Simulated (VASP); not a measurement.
# MnBr2 (P-3m1) in VASP: notebook

MnBr2 is run at these levels: PBEsol; tasks: single point.

All numbers are computed with VASP 6.6.1; they aren't measurements. Logs are shortened: lines on timing, memory, paths and dates and some standing lists are left out, and cuts for length are marked.

## Step 1: The cell of the first run

The structure is trigonal, space group P-3m1 (No. 164). Conventional cell: a = 3.839 Å, b = 3.839 Å, c = 6.221 Å, α = 90.00°, β = 90.00°, γ = 120.00°. Within 3.5 Å of Mn (site symmetry -3m) lie 6 Br at 2.66 Å. Within 3.5 Å of Br (site symmetry 3m) lie 3 Mn at 2.66 Å.

## Step 2: Single point, PBEsol, collinear spin, ferromagnetic start (strain hydro of +0.005, then relaxed in part)

INCAR reads:

```
SYSTEM = MnBr2
ALGO = Normal ; EDIFF = 1E-7
ENCUT = 520 ; GGA = PS
ISIF = 2 ; ISMEAR = 0
ISPIN = 2 ; LASPH = .TRUE.
LCHARG = .FALSE. ; LMAXMIX = 4
LORBIT = 11 ; LREAL = .FALSE.
LWAVE = .FALSE. ; MAGMOM = 4.82 0.13 0.13
NBANDS = 24 ; NELM = 150
PREC = Accurate ; SIGMA = 0.01
```

KPOINTS reads:

```
k-points
0
G
  6 6 4
  0 0 0
```

POSCAR reads:

```
MnBr2
1.0
    3.8390999754      0.0000000000      0.0000000000
   -1.9195499877      3.3247581063      0.0000000000
    0.0000000000      0.0000000000      6.2209500000
Mn Br
1 2
Direct
    0.0000000000      0.0000000000      0.0000000000
    0.3333333333      0.6666666667      0.2372722690
    0.6666666667      0.3333333333      0.7627277310
```

Potentials or basis: VASP PAW PBE potentials, release 64 (Mn_pv, Br).

Run with:

```bash
$ cat potpaw_PBE.64/Mn_pv/POTCAR potpaw_PBE.64/Br/POTCAR > POTCAR
$ mpirun -np 1 vasp_std > vasp.out
```

OUTCAR:

```text
SYSTEM = MnBr2
   EDIFF = 1E-7
   ENCUT = 520
   GGA = PS
   ISIF = 2
   ISMEAR = 0
   ISPIN = 2
   LASPH = .TRUE.
   LORBIT = 11
   LREAL = .FALSE.
   NELM = 150
   PREC = Accurate

 ion  position               nearest neighbor table
   1  0.000  0.000  0.000-   2 2.66   3 2.66   2 2.66   3 2.66   3 2.66   2 2.66
   2  0.333  0.667  0.237-   1 2.66   1 2.66   1 2.66
   3  0.667  0.333  0.763-   1 2.66   1 2.66   1 2.66

  LATTYP: Found a hexagonal cell.
 ALAT       =     3.8390999754
 C/A-ratio  =     1.6204188586

  Lattice vectors:

 A1 = (   3.8390999754,   0.0000000000,   0.0000000000)
 A2 = (  -1.9195499877,   3.3247581063,   0.0000000000)
 A3 = (   0.0000000000,   0.0000000000,   6.2209500000)

Analysis of symmetry for initial positions (statically):
=====================================================================
 Subroutine PRICEL returns:
 Original cell was already a primitive cell.

 Routine SETGRP: Setting up the symmetry group for a
 hexagonal supercell.

 Subroutine GETGRP returns: Found 12 space group operations
 (whereof 12 operations were pure point group operations)
 out of a pool of 24 trial point group operations.

The static configuration has the point symmetry D_3d.

Analysis of symmetry for dynamics (positions and initial velocities):
=====================================================================
 Subroutine PRICEL returns:
 Original cell was already a primitive cell.

 Routine SETGRP: Setting up the symmetry group for a
 hexagonal supercell.

 Subroutine GETGRP returns: Found 12 space group operations
 (whereof 12 operations were pure point group operations)
 out of a pool of 24 trial point group operations.

The dynamic configuration has the point symmetry D_3d.

Analysis of structural, dynamic, and magnetic symmetry:
=====================================================================
 Subroutine PRICEL returns:
 Original cell was already a primitive cell.

 Routine SETGRP: Setting up the symmetry group for a
 hexagonal supercell.

 Subroutine GETGRP returns: Found 12 space group operations
 (whereof 12 operations were pure point group operations)
 out of a pool of 24 trial point group operations.

The overall configuration has the point symmetry D_3d.

 Subroutine INISYM returns: Found 12 space group operations
 (whereof 12 operations are pure point group operations),
 and found     1 'primitive' translations

[... 120 lines left out ...]
   GGA     = PS    functional components
   LHFCALC =     F    Hartree Fock is set to
   AEXX    =    0.0000 exact exchange contribution
   IVDW    =     0    specifies the selected vdW correction
   LEPSILON=     F    determine dielectric tensor
   LRPA    =     F    only Hartree local field effects (RPA)
 spin polarized calculation
 Gauss-broadening in eV      SIGMA  =   0.01
  energy-cutoff  :      520.00
  volume of cell :       79.40
 maximum number of plane-waves:      2178
 NGX is ok and might be reduce to    30
   NGX = 15   NGY = 15   NGZ = 23

 number of electron      26.9999996 magnetization       5.0000012

 Free energy of the ion-electron system (eV)
  ---------------------------------------------------
  ext. energy  EPLUGINS =         0.00000000
  ---------------------------------------------------
  free energy    TOTEN  =       -15.50729750 eV

  energy without entropy =      -15.50729750  energy(sigma->0) =      -15.50729750

 E-fermi :   2.2730     XC(G=0):  -9.0106

 val. band max:        2.1363149658   @ k =   0.0000   0.0000   0.5000
 cond. band min:       3.4495327509   @ k =   0.5000   0.0000   0.0000
 fundamental gap:      1.3132177851
 Fermi energy:         2.2730164909

 spin component 1

 k-point     1 :       0.0000    0.0000    0.0000
  band No.  band energies     occupation
      1     -47.6826      1.00000
      2     -47.6691      1.00000
      3     -47.6691      1.00000
      4     -13.2903      1.00000
      5     -12.5485      1.00000
      6      -3.1226      1.00000
[... 637 lines left out ...]
     23      11.5414      0.00000
     24      12.1024      0.00000
 Fermi energy:         2.2730164909

 spin component 2

 k-point     1 :       0.0000    0.0000    0.0000
  band No.  band energies     occupation
      1     -43.0069      1.00000
      2     -43.0017      1.00000
      3     -43.0017      1.00000
      4     -13.1171      1.00000
      5     -12.4089      1.00000
      6      -2.6343      1.00000
[... 637 lines left out ...]
     23      11.8599      0.00000
     24      12.6630      0.00000

------------------------ aborting loop because EDIFF is reached ----------------------------------------

  FORCE on cell =-STRESS in cart. coord.  units (eV):
  Direction    XX          YY          ZZ          XY          YZ          ZX
  --------------------------------------------------------------------------------------
  -------------------------------------------------------------------------------------
  Total       -0.2301523     -0.2301523      0.2376335      0.0000000      0.0000000     -0.0000000
  in kB       -4.6438669     -4.6438669      4.7948163      0.0000000      0.0000000     -0.0000000
  external PRESSURE =      -1.4976391 kB  Pullay stress =       0.0000000 kB

 VOLUME and BASIS-vectors are now :
 -----------------------------------------------------------------------------
  energy-cutoff  :      520.00
  volume of cell :       79.40
      direct lattice vectors                 reciprocal lattice vectors
     3.839099975  0.000000000  0.000000000     0.260477718  0.150386880  0.000000000
    -1.919549988  3.324758106  0.000000000     0.000000000  0.300773761  0.000000000
     0.000000000  0.000000000  6.220950000     0.000000000  0.000000000  0.160747153

 POSITION                                       TOTAL-FORCE (eV/Angst)
 -----------------------------------------------------------------------------------
      0.00000      0.00000      0.00000        -0.000000      0.000000      0.000000
     -0.00000      2.21651      1.47606        -0.000000     -0.000000      0.011679
      1.91955      1.10825      4.74489         0.000000      0.000000     -0.011679
 -----------------------------------------------------------------------------------
    total drift:                                0.000000     -0.000000      0.000000

  FREE ENERGIE OF THE ION-ELECTRON SYSTEM (eV)
  ---------------------------------------------------
  free  energy   TOTEN  =       -15.5072975013 eV

  energy  without entropy=      -15.5072975013  energy(sigma->0) =      -15.50729750

 total charge

# of ion       s       p       d       tot
------------------------------------------
    1        0.209   6.160   4.924  11.293
    2        1.605   3.233   0.021   4.859
    3        1.605   3.233   0.021   4.859
--------------------------------------------------
tot          3.420  12.626   4.965  21.010

 magnetization (x)

# of ion       s       p       d       tot
------------------------------------------
    1        0.034   0.027   4.344   4.405
    2        0.009   0.091   0.008   0.108
    3        0.009   0.091   0.008   0.108
--------------------------------------------------
tot          0.052   0.210   4.359   4.621
```

It took 80 s on 1 thread of Intel Xeon Platinum 8375C at 2.90GHz (Ice Lake), shared host; peak memory 0.26 GiB.

What came out:

* Free energy: -15.5073 eV
* Pressure: -0.1 GPa
* Largest force: 0.012 eV/Å
* Band gap on the k mesh: 1.31 eV (least direct gap 1.40 eV)
* Net moment: 5.00 μB per cell
* Site moments: Mn +4.41; Br +0.11 μB
* Valence electrons inside the program's atomic spheres: Mn 11.29; Br 4.86

Forces in eV/Å, atoms in the order of the input:
```
Mn   0.000  0.000  0.000
Br   0.000  0.000  0.012
Br   0.000  0.000 -0.012
```

Levels at points of the mesh, in eV from the valence-band top:
Spin up:
```tsv
k point	band 14	band 15	band 16	band 17	band 18	band 19
(0.00, 0.00, 0.00)	-1.42	-0.10	-0.10	2.72	4.32	7.48
(0.50, 0.00, 0.00)	-2.01	-0.38	-0.08	4.07	5.18	6.58
(0.00, 0.00, 0.50)	-1.74	0.00	0.00	4.12	4.35	7.30
(0.50, 0.00, 0.50)	-2.02	-0.28	-0.27	3.78	4.94	6.82
```
Spin down:
| k point | band 7 | band 8 | band 9 | band 10 | band 11 | band 12 | band 13 | band 14 | band 15 | band 16 |
| --- | --- | --- | --- | --- | --- | --- | --- | --- | --- | --- |
| (0.00, 0.00, 0.00) | -2.59 | -2.59 | -1.49 | -1.49 | -1.27 | 1.64 | 1.64 | 1.83 | 2.75 | 2.75 |
| (0.50, 0.00, 0.00) | -4.01 | -2.99 | -2.68 | -2.58 | -2.45 | 1.31 | 2.11 | 2.14 | 2.88 | 2.91 |
| (0.00, 0.00, 0.50) | -2.62 | -2.53 | -2.53 | -1.58 | -1.58 | 1.63 | 1.63 | 1.83 | 2.84 | 2.84 |
| (0.50, 0.00, 0.50) | -4.41 | -2.60 | -2.51 | -2.51 | -2.29 | 1.33 | 2.10 | 2.15 | 2.79 | 2.95 |

Caveat: the cell differs from its parent crystal (strain hydro of +0.005, then relaxed in part); the PAW data sets were made with another functional, which shifts forces and pressure a little; this functional lacks dispersion, which binds the layers, so the pressure and a relaxed spacing across them are unreliable.

## Step 3: Single point, PBEsol, collinear spin, ferromagnetic start

This run uses another cell than the first one, of 26.08 Å³/atom.

INCAR reads:

```
PREC = Accurate
ENCUT = 520
EDIFF = 1E-7
ISMEAR = 0
SIGMA = 0.01
LREAL = F
LASPH = T
NELM = 150
ALGO = Normal
ISIF = 2
LWAVE = F
LCHARG = F
ISPIN = 2
MAGMOM = 4.82 0.13 0.13
LORBIT = 11
LMAXMIX = 4
GGA = PS
NBANDS = 24
```

KPOINTS reads:

```
regular mesh
0
Gamma
  9 9 6
```

POSCAR reads:

```
MnBr2
1.0
    3.8199999755      0.0000000000      0.0000000000
   -1.9099999877      3.3082170212      0.0000000000
    0.0000000000      0.0000000000      6.1900000000
Mn Br
1 2
Direct
    0.0000000000      0.0000000000      0.0000000000
    0.3333333333      0.6666666667      0.2396372578
    0.6666666667      0.3333333333      0.7603627422
```

Potentials or basis: VASP PAW PBE potentials, release 64 (Mn_pv, Br).

Run with:

```bash
$ cat potpaw_PBE.64/Mn_pv/POTCAR potpaw_PBE.64/Br/POTCAR > POTCAR
$ mpirun -np 1 vasp_std > vasp.out
```

It took 2.6 min on 1 thread of Intel Xeon Platinum 8375C at 2.90GHz (Ice Lake), shared host; peak memory 0.33 GiB.

The run converged. Its results:

```
Free energy                                           : -15.5083 eV
Pressure                                              : 0.1 GPa
Largest force                                         : 0.010 eV/Å
Band gap on the k mesh                                : 1.28 eV (least direct gap 1.37 eV)
Net moment                                            : 5.00 μB per cell
Site moments                                          : Mn +4.40; Br +0.11 μB
Valence electrons inside the program's atomic spheres : Mn 11.30; Br 4.86
```

Forces in eV/Å, atoms in the order of the input:
```
Mn   0.000  0.000  0.000
Br   0.000  0.000  0.010
Br   0.000  0.000 -0.010
```

Stress tensor (GPa, compression positive):
```
-0.10  0.00  0.00
 0.00 -0.10  0.00
 0.00  0.00  0.62
```

Levels at points of the mesh, in eV from the valence-band top:
Spin up:
```csv
k point,band 12,band 13,band 14,band 15,band 16,band 17,band 18,band 19,band 20,band 21
"(0.00, 0.00, 0.00)",-1.66,-1.66,-1.44,-0.11,-0.11,2.73,4.32,7.52,7.52,9.49
"(0.00, 0.00, 0.50)",-1.95,-1.75,-1.75,0.00,0.00,4.17,4.36,7.33,7.33,8.26
```
Spin down:
| k point | band 9 | band 10 | band 11 | band 12 | band 13 | band 14 |
| --- | --- | --- | --- | --- | --- | --- |
| (0.00, 0.00, 0.00) | -1.49 | -1.49 | -1.29 | 1.61 | 1.61 | 1.80 |
| (0.00, 0.00, 0.50) | -2.54 | -1.59 | -1.59 | 1.61 | 1.61 | 1.80 |

Caveat: the PAW data sets were made with another functional, which shifts forces and pressure a little; an odd mesh through Γ misses points on the zone boundary, where band edges can lie; this functional lacks dispersion, which binds the layers, so the pressure and a relaxed spacing across them are unreliable. Expect the measured gap to be larger: semilocal functionals such as PBEsol lack the derivative discontinuity.
